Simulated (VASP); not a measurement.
# BaSO4 (F-43m) in VASP: further runs, part 2 of 3

VASP 6.6.1. The steps go on from the part before.

### Step 3. Single point, PBEsol+D3(BJ)

This run uses another cell than the first one, of 18.89 Å³/atom.

File INCAR:

```
SYSTEM = BaSO4
PREC = Accurate
ENCUT = 600
EDIFF = 1E-6
ISMEAR = 0
SIGMA = 0.01
LREAL = .False.
LASPH = .True.
NELM = 120
ALGO = Normal
ISIF = 2
LWAVE = .False.
LCHARG = .False.
GGA = PS
IVDW = 12
NBANDS = 29
GGA_COMPAT = .False.
```

File KPOINTS:

```
Automatic mesh
0
Gamma
  4 4 4
  0 0 0
```

File POSCAR:

```
BaSO4
1.0
    0.0000000000      3.8411786668      3.8411786668
    3.8411786668      0.0000000000      3.8411786668
    3.8411786668      3.8411786668      0.0000000000
Ba S O
1 1 4
Direct
    0.5000000000      0.5000000000      0.5000000000
    0.0000000000      0.0000000000      0.0000000000
    0.1163880000      0.1163880000      0.1163880000
    0.6508360000      0.1163880000      0.1163880000
    0.1163880000      0.6508360000      0.1163880000
    0.1163880000      0.1163880000      0.6508360000
```

Potentials or basis: VASP PAW PBE potentials, release 64 (Ba_sv, S, O).

Started as:

```console
$ cat potpaw_PBE.64/Ba_sv/POTCAR potpaw_PBE.64/S/POTCAR potpaw_PBE.64/O/POTCAR > POTCAR
$ mpirun -np 1 vasp_std > vasp.out
```

OUTCAR:

```text
SYSTEM = BaSO4
   PREC = Accurate
   ENCUT = 600
   EDIFF = 1E-6
   ISMEAR = 0
   LREAL = .False.
   LASPH = .True.
   NELM = 120
   ISIF = 2
   GGA = PS
   IVDW = 12
 IVDW          = 12

 ion  position               nearest neighbor table
   1  0.500  0.500  0.500-   3 3.21   5 3.21   6 3.21   3 3.21   4 3.21   6 3.21   3 3.21   4 3.21
                             5 3.21   4 3.21   5 3.21   6 3.21
   2  0.000  0.000  0.000-   3 1.55   4 1.55   5 1.55   6 1.55
   3  0.116  0.116  0.116-   2 1.55   1 3.21   1 3.21   1 3.21
   4  0.651  0.116  0.116-   2 1.55   1 3.21   1 3.21   1 3.21
   5  0.116  0.651  0.116-   2 1.55   1 3.21   1 3.21   1 3.21
   6  0.116  0.116  0.651-   2 1.55   1 3.21   1 3.21   1 3.21

  LATTYP: Found a face centered cubic cell.
 ALAT       =     7.6823573336

  Lattice vectors:

 A1 = (   0.0000000000,   3.8411786668,   3.8411786668)
 A2 = (   3.8411786668,   0.0000000000,   3.8411786668)
 A3 = (   3.8411786668,   3.8411786668,   0.0000000000)

Analysis of symmetry for initial positions (statically):
=====================================================================
 Subroutine PRICEL returns:
 Original cell was already a primitive cell.

 Routine SETGRP: Setting up the symmetry group for a
 face centered cubic supercell.

 Subroutine GETGRP returns: Found 24 space group operations
 (whereof 24 operations were pure point group operations)
 out of a pool of 48 trial point group operations.

The static configuration has the point symmetry T_d .

Analysis of symmetry for dynamics (positions and initial velocities):
=====================================================================
 Subroutine PRICEL returns:
 Original cell was already a primitive cell.

 Routine SETGRP: Setting up the symmetry group for a
 face centered cubic supercell.

 Subroutine GETGRP returns: Found 24 space group operations
 (whereof 24 operations were pure point group operations)
 out of a pool of 48 trial point group operations.

The dynamic configuration has the point symmetry T_d .

 Subroutine INISYM returns: Found 24 space group operations
 (whereof 24 operations are pure point group operations),
 and found     1 'primitive' translations

----------------------------------------------------------------------------------------

                                     Primitive cell

  volume of cell :     113.3505

  direct lattice vectors                    reciprocal lattice vectors
     0.000000000  3.841178667  3.841178667    -0.130168379  0.130168379  0.130168379
     3.841178667  0.000000000  3.841178667     0.130168379 -0.130168379  0.130168379
     3.841178667  3.841178667  0.000000000     0.130168379  0.130168379 -0.130168379

  length of vectors
     5.432246966  5.432246966  5.432246966     0.225458246  0.225458246  0.225458246

  position of ions in fractional coordinates (direct lattice)
     0.500000000  0.500000000  0.500000000
     0.000000000  0.000000000  0.000000000
     0.116388000  0.116388000  0.116388000
     0.650836000  0.116388000  0.116388000
     0.116388000  0.650836000  0.116388000
     0.116388000  0.116388000  0.650836000

  ion indices of the primitive-cell ions
   primitive index   ion index
                 1           1
                 2           2
                 3           3
                 4           4
                 5           5
[... 31 lines left out ...]
  0.250000  0.000000  0.000000      8.000000
  0.500000  0.000000  0.000000      4.000000
  0.250000  0.250000  0.000000      6.000000
  0.500000  0.250000  0.000000     24.000000
 -0.250000  0.250000  0.000000     12.000000
  0.500000  0.500000  0.000000      3.000000
 -0.250000  0.500000  0.250000      6.000000
   k-points           NKPTS =      8   k-points in BZ     NKDIM =      8   number of bands    NBANDS=     29
   number of dos      NEDOS =    301   number of ions     NIONS =      6
   total plane-waves  NPLWV = 110592
   dimension x,y,z NGX =    48 NGY =   48 NGZ =   48
   dimension x,y,z NGXF=    96 NGYF=   96 NGZF=   96
   ions per type =               1   1   4
   NGX,Y,Z   is equivalent  to a cutoff of  14.69, 14.69, 14.69 a.u.
   NGXF,Y,Z  is equivalent  to a cutoff of  29.38, 29.38, 29.38 a.u.
 SYSTEM =  BaSO4
   PREC   = accura    normal or accurate (medium, high low for compatibility)
   ISTART =      0    job   : 0-new  1-cont  2-samecut
   ICHARG =      2    charge: 1-file 2-atom 10-const
   ISPIN  =      1    spin polarized calculation?
   LNONCOLLINEAR =      F non collinear calculations
   LSORBIT =      F    spin-orbit coupling
   LASPH  =      T    aspherical Exc in radial PAW
   ENCUT  =  600.0 eV  44.10 Ry    6.64 a.u.  10.85 10.85 10.85*2*pi/ulx,y,z
   NELM   =    120;   NELMIN=  2; NELMDL= -5     # of ELM steps
   EDIFF  = 0.1E-05   stopping-criterion for ELM
   LREAL  =      F    real-space projection
   EDIFFG = 0.1E-04   stopping-criterion for IOM
   NSW    =      0    number of steps for IOM
   IBRION =     -1    ionic relax: 0-MD 1-quasi-New 2-CG
   NFREE  =      0    steps in history (QN), initial steepest desc. (CG)
   ISIF   =      2    stress and relaxation
   ISYM   =      2    0-nonsym 1-usesym 2-fastsym
   POTIM  = 0.5000    time-step for ionic-motion
   TEBEG  =    0.0;   TEEND  =   0.0 temperature during run
   PSTRESS=    0.0 pullay stress
   NELECT =      40.0000    total number of electrons
   NUPDOWN=      -1.0000    fix difference up-down
   EMIN   =  10.00;   EMAX   =-10.00  energy-range for DOS
   EFERMI =   0.00;   METHOD = LEGACY
   ISMEAR =     0;   SIGMA  =   0.01  broadening in eV -4-tet -1-fermi 0-gaus
   EFERMI_NEDOS =   21; number of points for ismear=-14 and -15
   IALGO  =     38    algorithm
   IMIX   =      4    mixing-type and parameters
     AMIX     =   0.40;   BMIX     =  1.00
     AMIX_MAG =   1.60;   BMIX_MAG =  1.00
  volume/ion in A,a.u.               =      18.89       127.49
  Fermi-wavevector in a.u.,A,eV,Ry     =   1.156876  2.186180 18.209536  1.338363
  Thomas-Fermi vector in A             =   2.293493
   LORBIT       =      0    0 simple, 1 ext, 2 COOP (PROOUT), +10 PAW based schemes
   GGA     = PS    functional components
   LHFCALC =     F    Hartree Fock is set to
   AEXX    =    0.0000 exact exchange contribution
   IVDW    =    12    specifies the selected vdW correction
   LEPSILON=     F    determine dielectric tensor
   LRPA    =     F    only Hartree local field effects (RPA)
 non-spin polarized calculation
 Gauss-broadening in eV      SIGMA  =   0.01
  energy-cutoff  :      600.00
  volume of cell :      113.35
 maximum number of plane-waves:      3828
 NGX is ok and might be reduce to    48
   NGX = 21   NGY = 21   NGZ = 21

 number of electron      39.9999998 magnetization

 Free energy of the ion-electron system (eV)
  ---------------------------------------------------
  ext. energy  EPLUGINS =         0.00000000
  ---------------------------------------------------
  free energy    TOTEN  =       -39.86132726 eV

  energy without entropy =      -39.86132726  energy(sigma->0) =      -39.86132726

 E-fermi :   0.1671     XC(G=0):  -8.4956

 val. band max:        0.1226785848   @ k =   0.5000   0.0000   0.0000
 cond. band min:       4.1843924196   @ k =   0.0000   0.0000   0.0000
 fundamental gap:      4.0617138348
 Fermi energy:         0.1670771587

 k-point     1 :       0.0000    0.0000    0.0000
  band No.  band energies     occupation
      1     -26.1277      2.00000
      2     -21.7503      2.00000
      3     -17.7606      2.00000
      4     -17.7606      2.00000
      5     -17.7606      2.00000
      6     -11.1714      2.00000
[... 245 lines left out ...]
     28       8.5481      0.00000
     29       8.7333      0.00000

------------------------ aborting loop because EDIFF is reached ----------------------------------------

 Edisp (eV)   -0.67744

 E8    (eV) :    -0.4362

  FORCE on cell =-STRESS in cart. coord.  units (eV):
  Direction    XX          YY          ZZ          XY          YZ          ZX
  --------------------------------------------------------------------------------------
  -------------------------------------------------------------------------------------
  Total      -8.52289    -8.52289    -8.52289     0.00000     0.00000     0.00000
  in kB    -120.46858  -120.46858  -120.46858     0.00000     0.00000     0.00000
  external pressure =     -120.47 kB  Pullay stress =        0.00 kB

 VOLUME and BASIS-vectors are now :
 -----------------------------------------------------------------------------
  energy-cutoff  :      600.00
  volume of cell :      113.35
      direct lattice vectors                 reciprocal lattice vectors
     0.000000000  3.841178667  3.841178667    -0.130168379  0.130168379  0.130168379
     3.841178667  0.000000000  3.841178667     0.130168379 -0.130168379  0.130168379
     3.841178667  3.841178667  0.000000000     0.130168379  0.130168379 -0.130168379

 POSITION                                       TOTAL-FORCE (eV/Angst)
 -----------------------------------------------------------------------------------
      3.84118      3.84118      3.84118        -0.000000     -0.000000     -0.000000
      0.00000      0.00000      0.00000        -0.000000     -0.000000     -0.000000
      0.89413      0.89413      0.89413        -1.287803     -1.287803     -1.287803
      0.89413      2.94704      2.94704        -1.287803      1.287803      1.287803
      2.94704      0.89413      2.94704         1.287803     -1.287803      1.287803
      2.94704      2.94704      0.89413         1.287803      1.287803     -1.287803
 -----------------------------------------------------------------------------------
    total drift:                                0.000000      0.000000     -0.000000

  FREE ENERGIE OF THE ION-ELECTRON SYSTEM (eV)
  ---------------------------------------------------
  free  energy   TOTEN  =       -40.5387722467 eV

  energy  without entropy=      -40.5387722467  energy(sigma->0) =      -40.53877225
```

Wall time 62 s (1 thread of Intel Xeon 8481C, shared host); peak memory 0.33 GiB.

Results:

```yaml
Free_energy: -40.5388 eV
Pressure: -12.0 GPa
Largest_force: 2.231 eV/Å
Band_gap_on_the_k_mesh: 4.06 eV (least direct gap 4.07 eV)
Dispersion_energy_per_atom: -0.113 eV
```

Forces in eV/Å, atoms in the order of the input:
```
Ba   0.000  0.000  0.000
S    0.000  0.000  0.000
O   -1.288 -1.288 -1.288
O   -1.288  1.288  1.288
O    1.288 -1.288  1.288
O    1.288  1.288 -1.288
```

Levels at points of the mesh, in eV from the valence-band top:
```
           k point  band 17  band 18  band 19  band 20  band 21  band 22  band 23  band 24
(0.00, 0.00, 0.00)    -1.61    -0.01    -0.01    -0.01     4.06     5.84     5.84     5.84
(0.50, 0.00, 0.00)    -1.94    -0.57    -0.57     0.00     5.08     6.47     6.47     6.57
(0.50, 0.50, 0.00)    -1.98    -0.59    -0.37    -0.37     5.29     5.50     6.53     6.53
```

Caveat: the cell stands under tension; the PAW data sets were made with another functional, which shifts forces and pressure a little; spin-orbit coupling is left out, which moves the levels of the heavy elements.

(Part 2 of 3 ends here.)
